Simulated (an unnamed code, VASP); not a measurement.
# BiTeBr in two plane-wave programs, part 2 of 2

Wanted: the spread between two codes on one cell, functional and k mesh. The cell is taken from a series of VASP runs on this material, whose earlier steps may have relaxed, scaled or displaced it; both programs get it as it stands.

VASP 6.6.1 and the unnamed code.

So far. Step 4 (Side by side): The walks stopped with 0.01 GPa left in the unnamed code and 0.02 GPa in VASP; each walk ends within a tolerance, so the volume difference is uncertain by about these residues over the bulk modulus, most in soft cells.

## Step 5: unnamed code: relaxation of cell and atoms, PBE

Level of this step: the unnamed code beside VASP: Kohn-Sham DFT, plane waves, PBE (unnamed code).

The relaxed volume is the usual yardstick between codes: its relative difference is about their pressure difference at one cell divided by the bulk modulus. The cell compared in this pair holds 117.01 Å³, against 97.84 Å³ for the pair before.

The cell is taken from a series of VASP runs on this material, whose earlier steps may have relaxed, scaled or displaced it; both programs get it as it stands.

Contents of input.yaml:

```yaml
crystal:
  lattice:
    - [4.3471212031, 0.0, 0.0]
    - [-2.1735606016, 3.7647173952, 0.0]
    - [0.0, 0.0, 7.1495295337]
  atoms:
    - { symbol: Bi, position: [0.0, 0.0, 0.0053592665] }
    - { symbol: Te, position: [0.3333333333, 0.6666666667, 0.2489576206] }
    - { symbol: Br, position: [0.6666666667, 0.3333333333, 0.7456831129] }
hamiltonian:
  xc: pbe
  pseudopotentials: { kind: paw }
kpoints:
  mp_grid: { grid: [6, 6, 4] }
scf:
  occupations: { method: gaussian, width: 0.03 }
relax:
  f_tol: 0.01
  max_steps: 60
  cell: { stress_tol: 0.05 }
output:
  forces: true
  stress: true
```

On the command line:

```
$ dft run input.yaml --threads 4 --pin off --max-ram 9216MiB --backend cpu --events-out ev --progress --plain --runs-dir out
```

Numbers of over 12 decimals in the logs are rounded to 6 here.

The program printed:

```text
[...]
Crystal: 3 atoms, lattice volume = 117.007 Å³
Basis set: ecut = 420 eV, 2297 PW (Γ), exchange–correlation on 60×60×96 points (8 copies of the dense FFT grid, shifted against one another)
Bands: 23, of which v1, the nominal top of the filled ones, is band 19 counted from 1 (18 counted from 0)
Symmetry: 6 space group operations
[...]
k-points: 24 of 144 (time reversal used)
[...]
--- Relaxed structure (3 steps of the walk, 3 accepted, 1 SCFs on fresh bases) ---
[...]
cell:  # Å, volume = 117.2397 Å³
    - [4.349379, 2.8882606540356504e-11, 1.1811140559301146e-19]
    - [-2.174690, 3.766673, -2.3622281118873847e-19]
    - [1.942529189117672e-19, -3.364559250737313e-19, 7.156314]
  atoms:
    - { symbol: Bi, position: [0, 0, 0.0053434] }
    - { symbol: Te, position: [0.333333, 0.666667, 0.248273] }
    - { symbol: Br, position: [0.666667, 0.333333, 0.746384] }
[key lines of the parts left out:]
SCF converged after 6 iterations
Free energy (F): -22161.211312 eV
Fermi energy:    5.365942 eV
P = ⅓ Tr σ = 0.0111 GPa (0.111 kbar)
```

Run time: 6 s. Hardware: 4 threads of Arm Neoverse V1, shared host; peak memory 0.42 GiB.

## Step 6: VASP: relaxation of cell and atoms, PBE

The same cell, functional, mesh and smearing now go to VASP, with its own data sets and cutoff.

Contents of INCAR:

```
SYSTEM = BiTeBr
PREC = Accurate
ENCUT = 450
EDIFF = 1E-06
NELM = 100
ISMEAR = 0
SIGMA = 0.03
LREAL = .FALSE.
ALGO = Normal
GGA = PE
NBANDS = 20
LORBIT = 11
LWAVE = .FALSE.
LCHARG = .FALSE.
KPAR = 2
IBRION = 2
NSW = 50
ISIF = 3
EDIFFG = -0.004
```

Contents of POSCAR:

```
BiTeBr
1.0
    4.3471212031      0.0000000000      0.0000000000
   -2.1735606016      3.7647173952      0.0000000000
    0.0000000000      0.0000000000      7.1495295337
Bi Te Br
1 1 1
Direct
    0.0000000000      0.0000000000      0.0053592665
    0.3333333333      0.6666666667      0.2489576206
    0.6666666667      0.3333333333      0.7456831129
```

Contents of KPOINTS:

```
Automatic mesh
0
Gamma
6 6 4
0 0 0
```

The projector-augmented-wave data sets are Bi_d, Te and Br (PBE family, release 64).

On the command line:

```
$ mpirun -np 2 vasp_std
```

The program printed:

```text
[banner, memory and clock lines left out]
running    2 mpi-ranks, on    1 nodes
[...]
LDA part: xc-table for (Slater+PW92), standard interpolation
 POSCAR, INCAR and KPOINTS ok, starting setup
[...]
entering main loop
       N       E                     dE             d eps       ncg     rms          rms(c)
DAV:   1     0.218276285886E+03    0.21828E+03   -0.11869E+04   960   0.114E+03
DAV:   2     0.913312350895E+01   -0.20914E+03   -0.20233E+03  1128   0.295E+02
DAV:   3    -0.996781898183E+01   -0.19101E+02   -0.18907E+02  1188   0.102E+02
DAV:   4    -0.105157333240E+02   -0.54791E+00   -0.54738E+00  1132   0.207E+01
[...]
DAV:  11    -0.101901966072E+02   -0.81362E-04   -0.12141E-04  1068   0.596E-02    0.182E-02
DAV:  12    -0.101901994868E+02   -0.28795E-05   -0.64028E-06  1388   0.175E-02    0.109E-02
DAV:  13    -0.101902000505E+02   -0.56376E-06   -0.27067E-06   892   0.129E-02
   1 F= -.10190200E+02 E0= -.10190200E+02  d E =-.101902E+02
[... from here on, the cycles between the ionic steps are left out ...]
   2 F= -.10190207E+02 E0= -.10190207E+02  d E =-.690270E-05
   3 F= -.10190209E+02 E0= -.10190209E+02  d E =-.871178E-05
   4 F= -.10190211E+02 E0= -.10190211E+02  d E =-.212992E-05
   5 F= -.10190211E+02 E0= -.10190211E+02  d E =-.197704E-05
[...]
reached required accuracy - stopping structural energy minimisation
```

OUTCAR, selected parts (step 6):

```text
  Total        0.0002149      0.0002149      0.0018281     -0.0000000      0.0000000      0.0000000
  in kB        0.0029408      0.0029408      0.0250215     -0.0000000      0.0000000      0.0000000
  external PRESSURE =       0.0103010 kB  Pullay stress =       0.0000000 kB

 POSITION                                       TOTAL-FORCE (eV/Angst)
 -----------------------------------------------------------------------------------
      4.34897     -0.00000      0.03723        -0.000000     -0.000000      0.002308
     -0.00000      2.51088      1.77877         0.000000      0.000000     -0.003365
      2.17449      1.25544      5.33053        -0.000000     -0.000000      0.001056
 -----------------------------------------------------------------------------------
    total drift:                                0.000000     -0.000000      0.001433

  FREE ENERGIE OF THE ION-ELECTRON SYSTEM (eV)
  ---------------------------------------------------
  free  energy   TOTEN  =       -10.1902107393 eV

  energy  without entropy=      -10.1902107393  energy(sigma->0) =      -10.19021074

[... 2 parts as in an earlier step ...]

[... 2 further parts left out ...]
[key lines of the parts left out:]
E-fermi :   2.4746
```

## Step 7: Differences

What differs besides the data sets and the points named for the pairs above, as far as they apply: VASP leaves aspherical gradient terms in its spheres out (LASPH is not set), the unnamed code keeps them. Total energies have different zeros and are not compared.

The two programs side by side:

```tsv
quantity	unnamed code	VASP	difference
volume (Å³)	117.24	117.06	+0.16 %
edge a after relaxation, in the typed setting (Å)	4.349	4.349	+0.01 %
edge c after relaxation, in the typed setting (Å)	7.156	7.146	+0.14 %
```

The walks stopped with 0.01 GPa left in the unnamed code and 0.00 GPa in VASP; each walk ends within a tolerance, so the volume difference is uncertain by about these residues over the bulk modulus, most in soft cells.

## Step 8: Outcome

```
difference in volume (relaxation of cell and atoms, LDA) : -0.17 %
difference in volume (relaxation of cell and atoms, PBE) : 0.16 %
```

The difference in volume is -0.17 % (relaxation of cell and atoms, LDA), within the 1.2 % picked in this series as the mark of a large difference, as far as the stopping tolerances let one tell. Such differences can come from data sets, numerical settings and the points named under the comparisons, not from the functional's error against experiment.

[Lines on the potential files, build, host, timing and source positions are cut from VASP's logs without a mark.]

[Logs are printed without paths, hosts, clocks, repeated set-up lines and the standing remarks that a program may print on its own settings, such as how far it seeks lower states.]

[Hosts, paths, dates, database ids (printed as entryN), source tags and the programs' standing remarks are cut or masked in the printed files.]
